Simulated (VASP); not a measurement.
# NaAlO3 (Pm-3m) in VASP: notebook

The runs below take NaAlO3 through single point, with PBEsol.

All numbers are computed with VASP 6.6.1; they aren't measurements. Logs are shortened: lines on timing, memory, paths and dates and some standing lists are left out, and cuts for length are marked.

### 1 The structure

The structure is cubic, space group Pm-3m (No. 221). Conventional cell: a = 3.820 Å, b = 3.820 Å, c = 3.820 Å, α = 90.00°, β = 90.00°, γ = 90.00°. Na (site symmetry m-3m) is surrounded by 12 O at 2.70 Å. Around Al (site symmetry m-3m) lie 6 O at 1.91 Å. O (site symmetry 4/mmm) has 2 Al at 1.91 Å as nearest neighbours.

The cell comes from a database or a generator and needn't be the stable form of this composition.

### 2 Single point, PBEsol

Contents of INCAR:

```
SYSTEM = NaAlO3
ALGO = Normal ; EDIFF = 1E-6
ENCUT = 520 ; GGA = PS
ISIF = 2 ; ISMEAR = -1
LASPH = .TRUE. ; LCHARG = .TRUE.
LELF = .TRUE. ; LREAL = .FALSE.
LVHAR = .TRUE. ; LWAVE = .FALSE.
NBANDS = 22 ; NELM = 100
PREC = Accurate ; SIGMA = 0.1
```

Contents of KPOINTS:

```
k-points
0
G
  6 6 6
  0 0 0
```

Contents of POSCAR:

```
NaAlO3
1.0
    3.8199719184      0.0000000000      0.0000000000
    0.0000000000      3.8199719184      0.0000000000
    0.0000000000      0.0000000000      3.8199719184
Na Al O
1 1 3
Direct
    0.0000000000      0.0000000000      0.0000000000
    0.5000000000      0.5000000000      0.5000000000
    0.5000000000      0.5000000000      0.0000000000
    0.5000000000      0.0000000000      0.5000000000
    0.0000000000      0.5000000000      0.5000000000
```

Potentials or basis: VASP PAW PBE potentials, release 64 (Na_pv, Al, O).

On the command line:

```console
> cat potpaw_PBE.64/Na_pv/POTCAR potpaw_PBE.64/Al/POTCAR potpaw_PBE.64/O/POTCAR > POTCAR
> mpirun -np 1 vasp_std > vasp.out
```

OUTCAR:

```text
SYSTEM = NaAlO3
   EDIFF = 1E-6
   ENCUT = 520
   GGA = PS
   ISIF = 2
   ISMEAR = -1
   LASPH = .TRUE.
   LREAL = .FALSE.
   NELM = 100
   PREC = Accurate

 ion  position               nearest neighbor table
   1  0.000  0.000  0.000-
   2  0.500  0.500  0.500-   3 1.91   4 1.91   5 1.91   3 1.91   4 1.91   5 1.91
   3  0.500  0.500  0.000-   2 1.91   2 1.91
   4  0.500  0.000  0.500-   2 1.91   2 1.91
   5  0.000  0.500  0.500-   2 1.91   2 1.91

  LATTYP: Found a simple cubic cell.
 ALAT       =     3.8199719184

  Lattice vectors:

 A1 = (   3.8199719184,   0.0000000000,   0.0000000000)
 A2 = (   0.0000000000,   3.8199719184,   0.0000000000)
 A3 = (   0.0000000000,   0.0000000000,   3.8199719184)

Analysis of symmetry for initial positions (statically):
=====================================================================
 Subroutine PRICEL returns:
 Original cell was already a primitive cell.

 Routine SETGRP: Setting up the symmetry group for a
 simple cubic supercell.

 Subroutine GETGRP returns: Found 48 space group operations
 (whereof 48 operations were pure point group operations)
 out of a pool of 48 trial point group operations.

The static configuration has the point symmetry O_h .

Analysis of symmetry for dynamics (positions and initial velocities):
=====================================================================
 Subroutine PRICEL returns:
 Original cell was already a primitive cell.

 Routine SETGRP: Setting up the symmetry group for a
 simple cubic supercell.

 Subroutine GETGRP returns: Found 48 space group operations
 (whereof 48 operations were pure point group operations)
 out of a pool of 48 trial point group operations.

The dynamic configuration has the point symmetry O_h .

 Subroutine INISYM returns: Found 48 space group operations
 (whereof 48 operations are pure point group operations),
 and found     1 'primitive' translations

----------------------------------------------------------------------------------------

                                     Primitive cell

  volume of cell :      55.7417

  direct lattice vectors                    reciprocal lattice vectors
     3.819971918  0.000000000  0.000000000     0.261782029  0.000000000  0.000000000
     0.000000000  3.819971918  0.000000000     0.000000000  0.261782029  0.000000000
     0.000000000  0.000000000  3.819971918     0.000000000  0.000000000  0.261782029

  length of vectors
     3.819971918  3.819971918  3.819971918     0.261782029  0.261782029  0.261782029

  position of ions in fractional coordinates (direct lattice)
     0.000000000  0.000000000  0.000000000
     0.500000000  0.500000000  0.500000000
     0.500000000  0.500000000  0.000000000
     0.500000000  0.000000000  0.500000000
     0.000000000  0.500000000  0.500000000

  ion indices of the primitive-cell ions
   primitive index   ion index
                 1           1
                 2           2
                 3           3
                 4           4
                 5           5

----------------------------------------------------------------------------------------

 KPOINTS: k-points

Automatic generation of k-mesh.
 Grid dimensions read from file:
 generate k-points for:    6    6    6

 Generating k-lattice:

  Cartesian coordinates                     Fractional coordinates (reciprocal lattice)
     0.043630338  0.000000000  0.000000000     0.166666667  0.000000000  0.000000000
     0.000000000  0.043630338  0.000000000     0.000000000  0.166666667  0.000000000
     0.000000000  0.000000000  0.043630338     0.000000000  0.000000000  0.166666667

  Length of vectors
     0.043630338  0.043630338  0.043630338

  Shift w.r.t. Gamma in fractional coordinates (k-lattice)
     0.000000000  0.000000000  0.000000000

 Subroutine IBZKPT returns following result:
 ===========================================

 Found     20 irreducible k-points:

 Following reciprocal coordinates:
            Coordinates               Weight
  0.000000  0.000000  0.000000      1.000000
  0.166667  0.000000  0.000000      6.000000
  0.333333  0.000000  0.000000      6.000000
  0.500000  0.000000  0.000000      3.000000
  0.166667  0.166667  0.000000     12.000000
  0.333333  0.166667  0.000000     24.000000
[... 12 lines left out ...]
  0.500000  0.500000  0.333333      6.000000
  0.500000  0.500000  0.500000      1.000000
   k-points           NKPTS =     20   k-points in BZ     NKDIM =     20   number of bands    NBANDS=     22
   number of dos      NEDOS =    301   number of ions     NIONS =      5
   total plane-waves  NPLWV =  21952
   dimension x,y,z NGX =    28 NGY =   28 NGZ =   28
   dimension x,y,z NGXF=    56 NGYF=   56 NGZF=   56
   ions per type =               1   1   3
   NGX,Y,Z   is equivalent  to a cutoff of  12.19, 12.19, 12.19 a.u.
   NGXF,Y,Z  is equivalent  to a cutoff of  24.37, 24.37, 24.37 a.u.
 SYSTEM =  NaAlO3
   PREC   = accura    normal or accurate (medium, high low for compatibility)
   ISTART =      0    job   : 0-new  1-cont  2-samecut
   ICHARG =      2    charge: 1-file 2-atom 10-const
   ISPIN  =      1    spin polarized calculation?
   LNONCOLLINEAR =      F non collinear calculations
   LSORBIT =      F    spin-orbit coupling
   LASPH  =      T    aspherical Exc in radial PAW
   ENCUT  =  520.0 eV  38.22 Ry    6.18 a.u.   7.10  7.10  7.10*2*pi/ulx,y,z
   NELM   =    100;   NELMIN=  2; NELMDL= -5     # of ELM steps
   EDIFF  = 0.1E-05   stopping-criterion for ELM
   LREAL  =      F    real-space projection
   EDIFFG = 0.1E-04   stopping-criterion for IOM
   NSW    =      0    number of steps for IOM
   IBRION =     -1    ionic relax: 0-MD 1-quasi-New 2-CG
   NFREE  =      0    steps in history (QN), initial steepest desc. (CG)
   ISIF   =      2    stress and relaxation
   ISYM   =      2    0-nonsym 1-usesym 2-fastsym
   POTIM  = 0.5000    time-step for ionic-motion
   TEBEG  =    0.0;   TEEND  =   0.0 temperature during run
   PSTRESS=    0.0 pullay stress
   NELECT =      28.0000    total number of electrons
   NUPDOWN=      -1.0000    fix difference up-down
   EMIN   =  10.00;   EMAX   =-10.00  energy-range for DOS
   EFERMI =   0.00;   METHOD = LEGACY
   ISMEAR =    -1;   SIGMA  =   0.10  broadening in eV -4-tet -1-fermi 0-gaus
   EFERMI_NEDOS =   21; number of points for ismear=-14 and -15
   IALGO  =     38    algorithm
   IMIX   =      4    mixing-type and parameters
     AMIX     =   0.40;   BMIX     =  1.00
     AMIX_MAG =   1.60;   BMIX_MAG =  1.00
  volume/ion in A,a.u.               =      11.15        75.23
  Fermi-wavevector in a.u.,A,eV,Ry     =   1.301370  2.459232 23.042323  1.693563
  Thomas-Fermi vector in A             =   2.432508
   LORBIT       =      0    0 simple, 1 ext, 2 COOP (PROOUT), +10 PAW based schemes
   GGA     = PS    functional components
   LHFCALC =     F    Hartree Fock is set to
   AEXX    =    0.0000 exact exchange contribution
   IVDW    =     0    specifies the selected vdW correction
   LEPSILON=     F    determine dielectric tensor
   LRPA    =     F    only Hartree local field effects (RPA)
 non-spin polarized calculation
  energy-cutoff  :      520.00
  volume of cell :       55.74
 maximum number of plane-waves:      1518
   NGX = 15   NGY = 15   NGZ = 15

 number of electron      27.9999982 magnetization

 Free energy of the ion-electron system (eV)
  ---------------------------------------------------
  ext. energy  EPLUGINS =         0.00000000
  ---------------------------------------------------
  free energy    TOTEN  =       -29.60780624 eV

  energy without entropy =      -29.45054294  energy(sigma->0) =      -29.52917459

 E-fermi :   1.5498     XC(G=0): -10.3251

 val. band max:        1.5018279065   @ k =   0.3333   0.1667   0.1667
 cond. band min:       1.7882057494   @ k =   0.3333   0.3333   0.3333
 fundamental gap:      0.2863778429
 Fermi energy:         1.5497844075

 k-point     1 :       0.0000    0.0000    0.0000
  band No.  band energies     occupation
      1     -19.0999      2.00000
      2     -19.0999      2.00000
      3     -19.0999      2.00000
      4     -16.1221      2.00000
      5     -13.9868      2.00000
      6     -13.9868      2.00000
[... 14 lines left out ...]
     21      14.9789      0.00000
     22      14.9789      0.00000

 k-point     2 :       0.1667    0.0000    0.0000
  band No.  band energies     occupation
      1     -19.1124      2.00000
      2     -19.0992      2.00000
      3     -19.0992      2.00000
      4     -16.0001      2.00000
      5     -14.1157      2.00000
      6     -13.9787      2.00000
[... 14 lines left out ...]
     21      15.1645      0.00000
     22      15.1870      0.00000

 k-point     3 :       0.3333    0.0000    0.0000
  band No.  band energies     occupation
      1     -19.1367      2.00000
      2     -19.0978      2.00000
      3     -19.0978      2.00000
      4     -15.6852      2.00000
      5     -14.4469      2.00000
      6     -13.9636      2.00000
[... 14 lines left out ...]
     21      15.4664      0.00000
     22      15.7165      0.00000
[... 376 lines left out ...]
 k-point    19 :       0.5000    0.5000    0.3333
  band No.  band energies     occupation
      1     -19.1185      2.00000
      2     -19.1185      2.00000
      3     -19.1098      2.00000
      4     -14.6412      2.00000
      5     -14.6012      2.00000
      6     -14.6012      2.00000
[... 14 lines left out ...]
     21      15.1923      0.00000
     22      15.2159      0.00000

 k-point    20 :       0.5000    0.5000    0.5000
  band No.  band energies     occupation
      1     -19.1149      2.00000
      2     -19.1149      2.00000
      3     -19.1149      2.00000
      4     -14.5950      2.00000
      5     -14.5950      2.00000
      6     -14.5950      2.00000
[... 14 lines left out ...]
     21      15.1945      0.00000
     22      15.1945      0.00000

------------------------ aborting loop because EDIFF is reached ----------------------------------------

  FORCE on cell =-STRESS in cart. coord.  units (eV):
  Direction    XX          YY          ZZ          XY          YZ          ZX
  --------------------------------------------------------------------------------------
  -------------------------------------------------------------------------------------
  Total       -3.6347514     -3.6347514     -3.6347514     -0.0000000      0.0000000     -0.0000000
  in kB     -104.4731734   -104.4731734   -104.4731734     -0.0000000      0.0000000     -0.0000000
  external PRESSURE =    -104.4731734 kB  Pullay stress =       0.0000000 kB

 VOLUME and BASIS-vectors are now :
 -----------------------------------------------------------------------------
  energy-cutoff  :      520.00
  volume of cell :       55.74
      direct lattice vectors                 reciprocal lattice vectors
     3.819971918  0.000000000  0.000000000     0.261782029  0.000000000  0.000000000
     0.000000000  3.819971918  0.000000000     0.000000000  0.261782029  0.000000000
     0.000000000  0.000000000  3.819971918     0.000000000  0.000000000  0.261782029

 POSITION                                       TOTAL-FORCE (eV/Angst)
 -----------------------------------------------------------------------------------
      0.00000      0.00000      0.00000         0.000000      0.000000      0.000000
      1.90999      1.90999      1.90999         0.000000      0.000000      0.000000
      1.90999      1.90999      0.00000         0.000000      0.000000      0.000000
      1.90999      0.00000      1.90999         0.000000      0.000000      0.000000
      0.00000      1.90999      1.90999         0.000000      0.000000      0.000000
 -----------------------------------------------------------------------------------
    total drift:                                0.000000      0.000000      0.000000

  FREE ENERGIE OF THE ION-ELECTRON SYSTEM (eV)
  ---------------------------------------------------
  free  energy   TOTEN  =       -29.6078062430 eV

  energy  without entropy=      -29.4505429440  energy(sigma->0) =      -29.52917459
```

Run time: 20 s. Hardware: 1 thread of Intel Xeon Platinum 8375C at 2.90GHz (Ice Lake), shared host; peak memory 0.16 GiB.

Results:

- Free energy: -29.6078 eV
- Pressure: -10.4 GPa
- Band gap on the k mesh: none (metal or under the smearing width)

Caveat: the PAW data sets were made with another functional, which shifts forces and pressure a little.

### 3 Single point, PBEsol

This run uses another cell than the first one, of 11.43 Å³/atom, 1.025 times its volume.

Contents of INCAR:

```
PREC = Accurate
ENCUT = 520
EDIFF = 1E-7
ISMEAR = -1
SIGMA = 0.1
LREAL = F
LASPH = T
NELM = 80
ALGO = Normal
ISIF = 2
LWAVE = F
LCHARG = F
GGA = PS
NBANDS = 22
```

Contents of KPOINTS:

```
Automatic mesh
0
Gamma
  6 6 6
```

Edit POSCAR of step 2 so:

```diff
@@ -2,5 +2,5 @@
 1.0
-    3.8199719184      0.0000000000      0.0000000000
-    0.0000000000      3.8199719184      0.0000000000
-    0.0000000000      0.0000000000      3.8199719184
+    3.8519396968      0.0000000000      0.0000000000
+    0.0000000000      3.8519396968      0.0000000000
+    0.0000000000      0.0000000000      3.8519396968
 Na Al O
```

Potentials or basis: VASP PAW PBE potentials, release 64 (Na_pv, Al, O).

On the command line:

```console
> cat potpaw_PBE.64/Na_pv/POTCAR potpaw_PBE.64/Al/POTCAR potpaw_PBE.64/O/POTCAR > POTCAR
> mpirun -np 1 vasp_std > vasp.out
```

It took 27 s on 1 thread of Intel Xeon Platinum 8375C at 2.90GHz (Ice Lake), shared host; peak memory 0.17 GiB.

Results (log left out):

```
Free energy            : -29.5073 eV
Pressure               : -12.7 GPa
Band gap on the k mesh : none (metal or under the smearing width)
```

Levels at points of the mesh, in eV from the Fermi level:
```csv
k point,band 10,band 11,band 12,band 13,band 14,band 15,band 16,band 17,band 18,band 19
"(0.00, 0.00, 0.00)",-0.40,-0.40,-0.40,-0.11,-0.11,-0.11,5.87,8.16,12.31,12.31
"(0.50, 0.00, 0.00)",-2.05,-1.14,-1.14,-0.79,-0.22,-0.22,9.02,9.22,11.11,13.84
"(0.50, 0.50, 0.00)",-1.33,-1.33,-1.21,-1.12,-1.12,0.62,10.46,11.02,11.02,11.90
"(0.50, 0.50, 0.50)",-2.98,-1.19,-1.19,0.64,0.64,0.64,8.99,10.82,10.82,10.82
```

Caveat: the PAW data sets were made with another functional, which shifts forces and pressure a little.
